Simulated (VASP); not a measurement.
# K2NiO2 (I4/mmm) in VASP: single point with PBEsol+U

Aim: the single point of K2NiO2 with PBEsol+U.

All numbers are computed with VASP 6.6.1; they aren't measurements. Logs are shortened: lines on timing, memory, paths and dates and some standing lists are left out, and cuts for length are marked.

**1. The cell of the first run**

Symmetry: I4/mmm, No. 139, tetragonal system. The conventional cell has a = 3.953 Å, b = 3.953 Å, c = 12.838 Å, α = 90.00°, β = 90.00°, γ = 90.00°. Within 3.7 Å of K (site symmetry 4mm) lie 5 O at 2.71 to 2.81 Å and 4 Ni at 3.45 Å and 4 K at 3.67 Å. Within 2.2 Å of Ni (site symmetry 4/mmm) lie 2 O at 1.69 Å. Within 2.2 Å of O (site symmetry 4mm) lie 1 Ni at 1.69 Å.

**2. Single point, PBEsol+U, collinear spin, ferromagnetic start**

INCAR

```
PREC = Accurate
ENCUT = 520
EDIFF = 1E-7
ISMEAR = 0
SIGMA = 0.05
LREAL = F
LASPH = T
NELM = 150
ALGO = Normal
ISIF = 2
LWAVE = F
LCHARG = F
ISPIN = 2
MAGMOM = 0 0 2 0 0
LORBIT = 11
LMAXMIX = 4
LDAU = T
LDAUTYPE = 2
LDAUL = -1 2 -1
LDAUU = 0 7 0
LDAUJ = 0 0 0
LDAUPRINT = 1
GGA = PS
NBANDS = 32
```

KPOINTS

```
regular mesh
0
Gamma
  7 7 7
```

POSCAR

```
K2NiO2
1.0
   -1.9763999300      1.9763999300      6.4191997600
    1.9763999300     -1.9763999300      6.4191997600
    1.9763999300      1.9763999300     -6.4191997600
K Ni O
2 1 2
Direct
    0.6574000000      0.6574000000      0.0000000000
    0.3426000000      0.3426000000      0.0000000000
    0.0000000000      0.0000000000      0.0000000000
    0.8686000000      0.8686000000      0.0000000000
    0.1314000000      0.1314000000      0.0000000000
```

Potentials or basis: VASP PAW PBE potentials, release 64 (K_sv, Ni, O).

Command:

```console
> cat potpaw_PBE.64/K_sv/POTCAR potpaw_PBE.64/Ni/POTCAR potpaw_PBE.64/O/POTCAR > POTCAR
> mpirun -np 1 vasp_std > vasp.out
```

OUTCAR:

```text
PREC = Accurate
   ENCUT = 520
   EDIFF = 1E-7
   ISMEAR = 0
   LREAL = F
   LASPH = T
   NELM = 150
   ISIF = 2
   ISPIN = 2
   LORBIT = 11
   GGA = PS

 ion  position               nearest neighbor table
   1  0.657  0.657  0.000-   4 2.71   5 2.81   5 2.81   5 2.81   5 2.81   2 3.67   2 3.67   2 3.67
                             2 3.67
   2  0.343  0.343  0.000-   5 2.71   4 2.81   4 2.81   4 2.81   4 2.81   1 3.67   1 3.67   1 3.67
                             1 3.67
   3  0.000  0.000  0.000-   4 1.69   5 1.69
   4  0.869  0.869  0.000-   3 1.69   1 2.71   2 2.81   2 2.81   2 2.81   2 2.81
   5  0.131  0.131  0.000-   3 1.69   2 2.71   1 2.81   1 2.81   1 2.81   1 2.81

  LATTYP: Found a body centered tetragonal cell.
 ALAT       =     3.9527998600
 C/A-ratio  =     3.2479255148

  Lattice vectors:

 A1 = (  -1.9763999300,   1.9763999300,   6.4191997600)
 A2 = (   1.9763999300,  -1.9763999300,   6.4191997600)
 A3 = (   1.9763999300,   1.9763999300,  -6.4191997600)

Analysis of symmetry for initial positions (statically):
=====================================================================
 Subroutine PRICEL returns:
 Original cell was already a primitive cell.

 Routine SETGRP: Setting up the symmetry group for a
 body centered tetragonal supercell.

 Subroutine GETGRP returns: Found 16 space group operations
 (whereof 16 operations were pure point group operations)
 out of a pool of 16 trial point group operations.

The static configuration has the point symmetry D_4h.

Analysis of symmetry for dynamics (positions and initial velocities):
=====================================================================
 Subroutine PRICEL returns:
 Original cell was already a primitive cell.

 Routine SETGRP: Setting up the symmetry group for a
 body centered tetragonal supercell.

 Subroutine GETGRP returns: Found 16 space group operations
 (whereof 16 operations were pure point group operations)
 out of a pool of 16 trial point group operations.

The dynamic configuration has the point symmetry D_4h.

Analysis of structural, dynamic, and magnetic symmetry:
=====================================================================
 Subroutine PRICEL returns:
 Original cell was already a primitive cell.

 Routine SETGRP: Setting up the symmetry group for a
 body centered tetragonal supercell.

 Subroutine GETGRP returns: Found 16 space group operations
 (whereof 16 operations were pure point group operations)
 out of a pool of 16 trial point group operations.

The overall configuration has the point symmetry D_4h.

 Subroutine INISYM returns: Found 16 space group operations
 (whereof 16 operations are pure point group operations),
 and found     1 'primitive' translations

----------------------------------------------------------------------------------------

                                     Primitive cell

  volume of cell :     100.2976

  direct lattice vectors                    reciprocal lattice vectors
    -1.976399930  1.976399930  6.419199760     0.000000000  0.252985235  0.077891329
     1.976399930 -1.976399930  6.419199760     0.252985235  0.000000000  0.077891329
     1.976399930  1.976399930 -6.419199760     0.252985235  0.252985235  0.000000000

  length of vectors
     7.001316942  7.001316942  7.001316942     0.264704719  0.264704719  0.357775150

  position of ions in fractional coordinates (direct lattice)
     0.657400000  0.657400000  0.000000000
     0.342600000  0.342600000  0.000000000
     0.000000000  0.000000000  0.000000000
     0.868600000  0.868600000  0.000000000
     0.131400000  0.131400000  0.000000000

  ion indices of the primitive-cell ions
   primitive index   ion index
                 1           1
                 2           2
                 3           3
                 4           4
                 5           5

----------------------------------------------------------------------------------------

 KPOINTS: regular mesh

Automatic generation of k-mesh.
 Grid dimensions read from file:
 generate k-points for:    7    7    7

 Generating k-lattice:

[... 23 lines left out ...]
  0.285714  0.142857  0.000000     16.000000
[... 16 lines left out ...]
 -0.142857  0.285714  0.142857      8.000000
 -0.428571  0.428571  0.142857      8.000000
 [... further k-points ...]
   k-points           NKPTS =     40   k-points in BZ     NKDIM =     40   number of bands    NBANDS=     32
   number of dos      NEDOS =    301   number of ions     NIONS =      5
   total plane-waves  NPLWV = 157464
   dimension x,y,z NGX =    54 NGY =   54 NGZ =   54
   dimension x,y,z NGXF=   108 NGYF=  108 NGZF=  108
   ions per type =               2   1   2
   NGX,Y,Z   is equivalent  to a cutoff of  12.82, 12.82, 12.82 a.u.
   NGXF,Y,Z  is equivalent  to a cutoff of  25.64, 25.64, 25.64 a.u.
 SYSTEM =  unknown system
   PREC   = accura    normal or accurate (medium, high low for compatibility)
   ISTART =      0    job   : 0-new  1-cont  2-samecut
   ICHARG =      2    charge: 1-file 2-atom 10-const
   ISPIN  =      2    spin polarized calculation?
   LNONCOLLINEAR =      F non collinear calculations
   LSORBIT =      F    spin-orbit coupling
   LASPH  =      T    aspherical Exc in radial PAW
   ENCUT  =  520.0 eV  38.22 Ry    6.18 a.u.  13.02 13.02 13.02*2*pi/ulx,y,z
   NELM   =    150;   NELMIN=  2; NELMDL= -5     # of ELM steps
   EDIFF  = 0.1E-06   stopping-criterion for ELM
   LREAL  =      F    real-space projection
   EDIFFG = 0.1E-05   stopping-criterion for IOM
   NSW    =      0    number of steps for IOM
   IBRION =     -1    ionic relax: 0-MD 1-quasi-New 2-CG
   NFREE  =      0    steps in history (QN), initial steepest desc. (CG)
   ISIF   =      2    stress and relaxation
   ISYM   =      2    0-nonsym 1-usesym 2-fastsym
   POTIM  = 0.5000    time-step for ionic-motion
   TEBEG  =    0.0;   TEEND  =   0.0 temperature during run
   PSTRESS=    0.0 pullay stress
   NELECT =      40.0000    total number of electrons
   NUPDOWN=      -1.0000    fix difference up-down
   EMIN   =  10.00;   EMAX   =-10.00  energy-range for DOS
   EFERMI =   0.00;   METHOD = LEGACY
   ISMEAR =     0;   SIGMA  =   0.05  broadening in eV -4-tet -1-fermi 0-gaus
   EFERMI_NEDOS =   21; number of points for ismear=-14 and -15
   IALGO  =     38    algorithm
   IMIX   =      4    mixing-type and parameters
     AMIX     =   0.40;   BMIX     =  1.00
     AMIX_MAG =   1.60;   BMIX_MAG =  1.00
  volume/ion in A,a.u.               =      20.06       135.37
  Fermi-wavevector in a.u.,A,eV,Ry     =   1.205030  2.277177 19.756994  1.452098
  Thomas-Fermi vector in A             =   2.340738
   LORBIT       =     11    0 simple, 1 ext, 2 COOP (PROOUT), +10 PAW based schemes
 LDA+U is selected, type is set to LDAUTYPE =  2
   angular momentum for each species LDAUL =    -1    2   -1
   U (eV)           for each species LDAUU =   0.0  7.0  0.0
   J (eV)           for each species LDAUJ =   0.0  0.0  0.0
   GGA     = PS    functional components
   LHFCALC =     F    Hartree Fock is set to
   AEXX    =    0.0000 exact exchange contribution
   IVDW    =     0    specifies the selected vdW correction
   LEPSILON=     F    determine dielectric tensor
   LRPA    =     F    only Hartree local field effects (RPA)
 spin polarized calculation
 Gauss-broadening in eV      SIGMA  =   0.05
  energy-cutoff  :      520.00
  volume of cell :      100.30
 maximum number of plane-waves:      2751
 NGX is ok and might be reduce to    54
   NGX = 27   NGY = 27   NGZ = 27

atom =   3  type =  2  l = 2

 onsite density matrix

spin component  1

  0.9663  0.0000  0.0000 -0.0000 -0.0000
  0.0000  1.0227  0.0000  0.0000 -0.0000
  0.0000  0.0000  0.9929 -0.0000  0.0000
 -0.0000  0.0000 -0.0000  1.0227  0.0000
 -0.0000 -0.0000  0.0000  0.0000  0.9671

spin component  2

  0.9624  0.0000 -0.0000  0.0000 -0.0000
  0.0000  0.2552  0.0000 -0.0000 -0.0000
 -0.0000  0.0000  0.9604  0.0000 -0.0000
  0.0000 -0.0000  0.0000  0.2552 -0.0000
 -0.0000 -0.0000 -0.0000 -0.0000  0.9635

 occupancies and eigenvectors

  o =  0.2552  v =  0.0000  0.0000  0.0000  0.0000  0.0000  0.0000  0.9997  0.0000 -0.0225  0.0000      0.0000  0.0000  0.0000  0.0000  0.0000  0.0000  0.0000  0.0000  0.0000  0.0000
  o =  0.2552  v =  0.0000  0.0000  0.0000  0.0000  0.0000  0.0000 -0.0225  0.0000 -0.9997 -0.0000      0.0000  0.0000  0.0000  0.0000  0.0000  0.0000  0.0000  0.0000  0.0000  0.0000
  o =  0.9604  v =  0.0000  0.0000  0.0000  0.0000  0.0000  0.0000  0.0000 -1.0000  0.0000 -0.0000      0.0000  0.0000  0.0000  0.0000  0.0000  0.0000  0.0000  0.0000  0.0000  0.0000
  o =  0.9624  v =  0.0000  0.0000  0.0000  0.0000  0.0000  1.0000  0.0000  0.0000  0.0000  0.0000      0.0000  0.0000  0.0000  0.0000  0.0000  0.0000  0.0000  0.0000  0.0000  0.0000
  o =  0.9635  v =  0.0000  0.0000  0.0000  0.0000  0.0000  0.0000 -0.0000 -0.0000 -0.0000  1.0000      0.0000  0.0000  0.0000  0.0000  0.0000  0.0000  0.0000  0.0000  0.0000  0.0000
  o =  0.9663  v =  1.0000  0.0000  0.0000  0.0000  0.0000  0.0000  0.0000  0.0000  0.0000  0.0000      0.0000  0.0000  0.0000  0.0000  0.0000  0.0000  0.0000  0.0000  0.0000  0.0000
  o =  0.9671  v =  0.0000 -0.0000  0.0000 -0.0000 -1.0000  0.0000  0.0000  0.0000  0.0000  0.0000      0.0000  0.0000  0.0000  0.0000  0.0000  0.0000  0.0000  0.0000  0.0000  0.0000
  o =  0.9929  v =  0.0000  0.0000  1.0000 -0.0000  0.0000  0.0000  0.0000  0.0000  0.0000  0.0000      0.0000  0.0000  0.0000  0.0000  0.0000  0.0000  0.0000  0.0000  0.0000  0.0000
  o =  1.0227  v =  0.0000 -0.0171 -0.0000 -0.9999  0.0000  0.0000  0.0000  0.0000  0.0000  0.0000      0.0000  0.0000  0.0000  0.0000  0.0000  0.0000  0.0000  0.0000  0.0000  0.0000
  o =  1.0227  v =  0.0000  0.9999 -0.0000 -0.0171 -0.0000  0.0000  0.0000  0.0000  0.0000  0.0000      0.0000  0.0000  0.0000  0.0000  0.0000  0.0000  0.0000  0.0000  0.0000  0.0000

 number of electron      39.9999998 magnetization       2.0000000

 Free energy of the ion-electron system (eV)
  ---------------------------------------------------
  ext. energy  EPLUGINS =         0.00000000
  ---------------------------------------------------
  free energy    TOTEN  =       -21.79126794 eV

  energy without entropy =      -21.79126794  energy(sigma->0) =      -21.79126794

 E-fermi :  -0.0129     XC(G=0):  -8.7458

 val. band max:       -0.2813219446   @ k =   0.0000   0.0000   0.0000
 cond. band min:       2.5811709342   @ k =   0.0000   0.0000   0.0000
 fundamental gap:      2.8624928788
 Fermi energy:        -0.0129048344

 spin component 1

 k-point     1 :       0.0000    0.0000    0.0000
  band No.  band energies     occupation
      1     -28.3269      1.00000
      2     -28.2537      1.00000
      3     -16.7343      1.00000
      4     -15.8653      1.00000
      5     -12.1682      1.00000
      6     -11.8580      1.00000
[... 1673 lines left out ...]
     31      10.6128      0.00000
     32      10.8648      0.00000

 [... further k-points ...]

------------------------ aborting loop because EDIFF is reached ----------------------------------------

  FORCE on cell =-STRESS in cart. coord.  units (eV):
  Direction    XX          YY          ZZ          XY          YZ          ZX
  --------------------------------------------------------------------------------------
  -------------------------------------------------------------------------------------
  Total       -0.6794790     -0.6794790     -2.5170569      0.0000000     -0.0000000      0.0000000
  in kB      -10.8541572    -10.8541572    -40.2080554      0.0000000     -0.0000000      0.0000000
  external PRESSURE =     -20.6387899 kB  Pullay stress =       0.0000000 kB

 VOLUME and BASIS-vectors are now :
 -----------------------------------------------------------------------------
  energy-cutoff  :      520.00
  volume of cell :      100.30
      direct lattice vectors                 reciprocal lattice vectors
    -1.976399930  1.976399930  6.419199760     0.000000000  0.252985235  0.077891329
     1.976399930 -1.976399930  6.419199760     0.252985235  0.000000000  0.077891329
     1.976399930  1.976399930 -6.419199760     0.252985235  0.252985235  0.000000000

 POSITION                                       TOTAL-FORCE (eV/Angst)
 -----------------------------------------------------------------------------------
      0.00000      0.00000      8.43996         0.000000      0.000000      0.056320
      0.00000      0.00000      4.39844         0.000000      0.000000     -0.056320
      0.00000      0.00000      0.00000         0.000000      0.000000     -0.000000
      0.00000      0.00000     11.15143        -0.000000     -0.000000      0.620393
      0.00000      0.00000      1.68697        -0.000000     -0.000000     -0.620393
 -----------------------------------------------------------------------------------
    total drift:                               -0.000000     -0.000000      0.000000

  FREE ENERGIE OF THE ION-ELECTRON SYSTEM (eV)
  ---------------------------------------------------
  free  energy   TOTEN  =       -21.7912679411 eV

  energy  without entropy=      -21.7912679411  energy(sigma->0) =      -21.79126794

 total charge

# of ion       s       p       d       tot
------------------------------------------
    1        1.959   5.571   0.036   7.566
    2        1.959   5.571   0.036   7.566
    3        0.614   0.643   8.332   9.589
    4        1.558   3.390   0.000   4.948
    5        1.558   3.390   0.000   4.948
--------------------------------------------------
tot          7.650  18.564   8.403  34.617

 magnetization (x)

# of ion       s       p       d       tot
------------------------------------------
    1        0.000   0.001   0.001   0.002
    2        0.000   0.001   0.001   0.002
    3       -0.004  -0.005   1.573   1.564
    4        0.002   0.193   0.000   0.195
    5        0.002   0.193   0.000   0.195
--------------------------------------------------
tot          0.000   0.383   1.575   1.958
```

Wall time 14 min (1 thread of Intel Xeon Platinum 8488C (Sapphire Rapids), shared host); peak memory 0.63 GiB.

What came out:

```yaml
Free_energy: -21.7913 eV
Pressure: -2.1 GPa
Largest_force: 0.620 eV/Å
Band_gap_on_the_k_mesh: 2.86 eV
Net_moment: 2.00 μB per cell
Site_moments: K +0.00; Ni +1.56; O +0.20 μB
Valence_electrons_inside_the_program's_atomic_spheres: K 7.57; Ni 9.59; O 4.95
```

Forces on the atoms (eV/Å):
```
K    0.000  0.000  0.056
K    0.000  0.000 -0.056
Ni   0.000  0.000  0.000
O    0.000  0.000  0.620
O    0.000  0.000 -0.620
```

Levels at points of the mesh, in eV from the valence-band top:
Spin up:
```tsv
k point	band 17	band 18	band 19	band 20	band 21	band 22	band 23	band 24	band 25	band 26
(0.00, 0.00, 0.00)	-1.26	-0.86	-0.86	0.00	0.00	2.86	6.25	6.84	7.18	7.45
```
Spin down:
```
           k point  band 17  band 18  band 19  band 20  band 21  band 22
(0.00, 0.00, 0.00)    -1.04    -0.44    -0.44     3.12     3.17     3.17
```

Eigenvalues of the final occupation matrices:
```tsv
site	spin	trace	eigenvalues
site 3 d	1	4.97	0.97 0.97 0.99 1.02 1.02
site 3 d	2	3.40	0.26 0.26 0.96 0.96 0.96
```

Caveat: the PAW data sets were made with another functional, which shifts forces and pressure a little; an odd mesh through Γ misses points on the zone boundary, where band edges can lie; a cell with one magnetic atom can't hold antiferromagnetic order, which such compounds often take. The state reached can hang on the start; a lower one may exist.
